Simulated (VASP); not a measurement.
# HfZn15O16 (a cell with a defect) in VASP: further runs, part 3 of 3

VASP 6.6.1.

### Step 6. Single point, PBE

The input, INCAR:

```
SYSTEM = HfZn15O16
ALGO = Normal
EDIFF = 1E-6
ENCUT = 520
GGA = PE
GGA_COMPAT = .False.
ISIF = 2
ISMEAR = -1
LASPH = .True.
LCHARG = .True.
LELF = .True.
LREAL = Auto
LVHAR = .True.
LWAVE = .False.
NBANDS = 165
NELECT = 285.0
NELM = 120
PREC = Accurate
SIGMA = 0.01
```

The input, KPOINTS:

```
Automatic mesh
0
Gamma
  1 1 1
  0.25 0.25 0.25
```

The input, POSCAR:

```
HfZn15O16
1.0
    6.5598299503      0.0000000000      0.0000000000
   -3.2799149752      5.6809793815      0.0000000000
    0.0000000000      0.0000000000     10.5880969846
Zn O Hf
15 16 1
Direct
    0.3291511822      0.1635210400      0.2374008661
    0.1668438731      0.3371747156     -0.0009247317
    0.3228570520      0.1598109717      0.7575333560
    0.1734828497      0.3446407672      0.5054326973
    0.3342572697      0.6660587525      0.2473211555
    0.1659895477      0.8329240522     -0.0007028214
    0.3332378514      0.6658893351      0.7536931410
    0.1690193046      0.8317805105      0.5036876164
    0.8379116625      0.1626367530      0.2383092929
    0.6657540790      0.3336247935      0.0023128424
    0.8394594826      0.1591823630      0.7584620002
    0.8364408657      0.6705878343      0.2375404384
    0.6623308124      0.8321649923     -0.0005701219
    0.8383005752      0.6753458170      0.7574230778
    0.6569662162      0.8284068896      0.5050631595
    0.3348872540      0.1726772816      0.4368313212
    0.1682247733      0.3354600172      0.1899285970
    0.3345616391      0.1676931498      0.9430618991
    0.1662971169      0.3328316346      0.6917931253
    0.3321250416      0.6695192588      0.4385913972
    0.1675060621      0.8324778345      0.1902989176
    0.3324673451      0.6672730334      0.9410767839
    0.1655986801      0.8326159275      0.6893711523
    0.8358579021      0.1669873015      0.4413120032
    0.6675978588      0.3321646030      0.1967802409
    0.8319630947      0.1667463496      0.9437568283
    0.6664678631      0.3311761490      0.6844809856
    0.8276581653      0.6647109001      0.4372758852
    0.6651642812      0.8321610814      0.1902981089
    0.8314498765      0.6644842351      0.9430639330
    0.6662476646      0.8326568821      0.6914645468
    0.6666884748      0.3321373760      0.4975700118
```

Potentials or basis: VASP PAW PBE potentials, release 64 (Zn, O, Hf_pv).

On the command line:

```sh
cat potpaw_PBE.64/Zn/POTCAR potpaw_PBE.64/O/POTCAR potpaw_PBE.64/Hf_pv/POTCAR > POTCAR
mpirun -np 1 vasp_std > vasp.out
```

Run time: 18 min. Hardware: 1 thread of Intel Xeon Platinum 8375C at 2.90GHz (Ice Lake), shared host; peak memory 0.61 GiB.

It converged, with:

| Quantity | Value |
| --- | --- |
| Free energy | -158.2712 eV |
| Largest force | 0.256 eV/Å |

Forces in eV/Å, atoms in the order of the input:
```
Zn  -0.064  0.046 -0.007
Zn   0.069 -0.044  0.007
Zn  -0.009  0.017 -0.020
Zn  -0.054  0.022  0.025
Zn  -0.068  0.039  0.027
Zn   0.059 -0.020  0.006
Zn  -0.057  0.039 -0.016
Zn  -0.064  0.019 -0.081
Zn  -0.059  0.039  0.063
Zn   0.042 -0.041  0.016
Zn  -0.060  0.035 -0.041
Zn  -0.062  0.026  0.009
Zn   0.062 -0.032  0.006
Zn  -0.016 -0.004 -0.021
Zn  -0.019  0.030  0.022
O    0.181 -0.114  0.131
O    0.047 -0.022  0.007
O   -0.046  0.021  0.029
O    0.056 -0.008 -0.050
O    0.008 -0.021 -0.043
O    0.062 -0.043 -0.017
O   -0.048  0.024  0.006
O    0.021 -0.013  0.080
O   -0.176  0.067 -0.131
O    0.047 -0.023  0.010
O   -0.041  0.039  0.017
O   -0.016  0.030 -0.149
O    0.181 -0.119  0.136
O    0.034 -0.034 -0.002
O   -0.041  0.035  0.016
O    0.031 -0.049 -0.034
Hf  -0.002  0.059  0.001
```

Levels at points of the mesh, in eV from the Fermi level:
```csv
k point,band 138,band 139,band 140,band 141,band 142,band 143,band 144,band 145,band 146,band 147
"(0.25, 0.25, 0.25)",-3.56,-3.54,-3.49,-3.27,-3.14,0.00,0.88,1.22,1.35,1.58
```

Caveat: the k points lie up to 1.11 Å⁻¹ apart, too coarse for converged energies and pressures of a metal; the cell carries a net charge on a neutralising background, which shifts energy and pressure; the cell is charged against a uniform background, so pressure and absolute levels hang on convention; spin-orbit coupling is left out, which moves the levels of the heavy elements; an odd number of electrons without spin polarisation forces a metal; a magnetic or distorted state may lie lower.

### Step 7. Single point, PBE

The input, INCAR:

```
PREC = Accurate ; ENCUT = 520
EDIFF = 1E-6 ; ISMEAR = -1
SIGMA = 0.01 ; LREAL = Auto
LASPH = T ; NELM = 120
ALGO = Normal ; ISIF = 2
LWAVE = F ; LCHARG = F
GGA = PE ; NBANDS = 165
NELECT = 284.0 ; GGA_COMPAT = F
```

KPOINTS is that of step 6.

The input, POSCAR:

```
HfZn15O16
1.0
    6.5598299503      0.0000000000      0.0000000000
   -3.2799149752      5.6809793815      0.0000000000
    0.0000000000      0.0000000000     10.5880969846
Zn O Hf
15 16 1
Direct
    0.3307821480      0.1628789485      0.2371315285
    0.1672966062      0.3376759878     -0.0002933744
    0.3249673498      0.1592888511      0.7584645409
    0.1715531592      0.3423751579      0.5044413141
    0.3345221839      0.6644579835      0.2478608718
    0.1667758044      0.8332908872      0.0004669533
    0.3350246461      0.6646499816      0.7536382592
    0.1682487327      0.8319137313      0.5037632983
    0.8390878348      0.1602498251      0.2364842557
    0.6661160176      0.3340399470      0.0026213324
    0.8417278481      0.1577598632      0.7588823320
    0.8371394496      0.6698014616      0.2370886322
    0.6613857243      0.8317998831     -0.0003888069
    0.8404626674      0.6747809435      0.7584109217
    0.6571863952      0.8284915740      0.5042857570
    0.3355243961      0.1724369158      0.4397718370
    0.1699805123      0.3344528559      0.1910769969
    0.3347748215      0.1680149536      0.9435939671
    0.1680027570      0.3314026616      0.6903306381
    0.3310750285      0.6683482188      0.4405302307
    0.1685581845      0.8314964485      0.1923645808
    0.3319167454      0.6672758461      0.9404944851
    0.1675253605      0.8323208354      0.6891514776
    0.8358883624      0.1642941420      0.4407828253
    0.6692726712      0.3312810156      0.1989003610
    0.8321772144      0.1670220502      0.9435679350
    0.6681964283      0.3313859322      0.6852034261
    0.8275925713      0.6650450293      0.4396951913
    0.6646381862      0.8295203167      0.1910149975
    0.8322767849      0.6655320167      0.9435446062
    0.6681421701      0.8315159816      0.6902455944
    0.6695281148      0.3310512745      0.4980468091
```

On the command line:

```sh
cat potpaw_PBE.64/Zn/POTCAR potpaw_PBE.64/O/POTCAR potpaw_PBE.64/Hf_pv/POTCAR > POTCAR
mpirun -np 1 vasp_std > vasp.out
```

Run time: 21 min. Hardware: 1 thread of Intel Xeon Platinum 8375C at 2.90GHz (Ice Lake), shared host; peak memory 0.62 GiB.

The run converged. Its results:

| Item | Value |
| --- | --- |
| Free energy | -162.2406 eV |
| Largest force | 0.353 eV/Å |

Forces on the atoms (eV/Å):
```
Zn  -0.061  0.039  0.018
Zn   0.058 -0.038 -0.001
Zn  -0.030  0.021 -0.010
Zn   0.035  0.018  0.028
Zn  -0.073  0.047  0.008
Zn   0.059 -0.029  0.009
Zn  -0.062  0.033 -0.003
Zn  -0.063  0.034 -0.095
Zn  -0.067  0.045  0.039
Zn   0.057 -0.029  0.014
Zn  -0.068  0.039 -0.019
Zn  -0.058  0.030  0.020
Zn   0.066 -0.025  0.003
Zn  -0.032  0.017 -0.011
Zn   0.002 -0.039  0.033
O    0.257 -0.158  0.088
O    0.019 -0.018  0.015
O   -0.036  0.006  0.005
O    0.027 -0.002 -0.021
O    0.005  0.003 -0.026
O    0.052 -0.032 -0.038
O   -0.028  0.017  0.001
O    0.013 -0.011  0.047
O   -0.098  0.051 -0.081
O    0.039 -0.031  0.000
O   -0.021  0.018  0.026
O    0.033 -0.012 -0.153
O    0.273 -0.148  0.092
O    0.027 -0.009  0.016
O   -0.033  0.013  0.007
O    0.015 -0.022 -0.022
Hf  -0.309  0.172  0.007
```

Levels at points of the mesh, in eV from the Fermi level:
| k point | band 139 | band 140 | band 141 | band 142 | band 143 | band 144 | band 145 | band 146 |
| --- | --- | --- | --- | --- | --- | --- | --- | --- |
| (0.25, 0.25, 0.25) | -0.72 | -0.68 | -0.46 | -0.33 | 2.87 | 3.74 | 4.06 | 4.19 |

Caveat: the k points lie up to 1.11 Å⁻¹ apart; the cell carries a net charge on a neutralising background, which shifts energy and pressure; the cell is charged against a uniform background, so pressure and absolute levels hang on convention; spin-orbit coupling is left out, which moves the levels of the heavy elements.
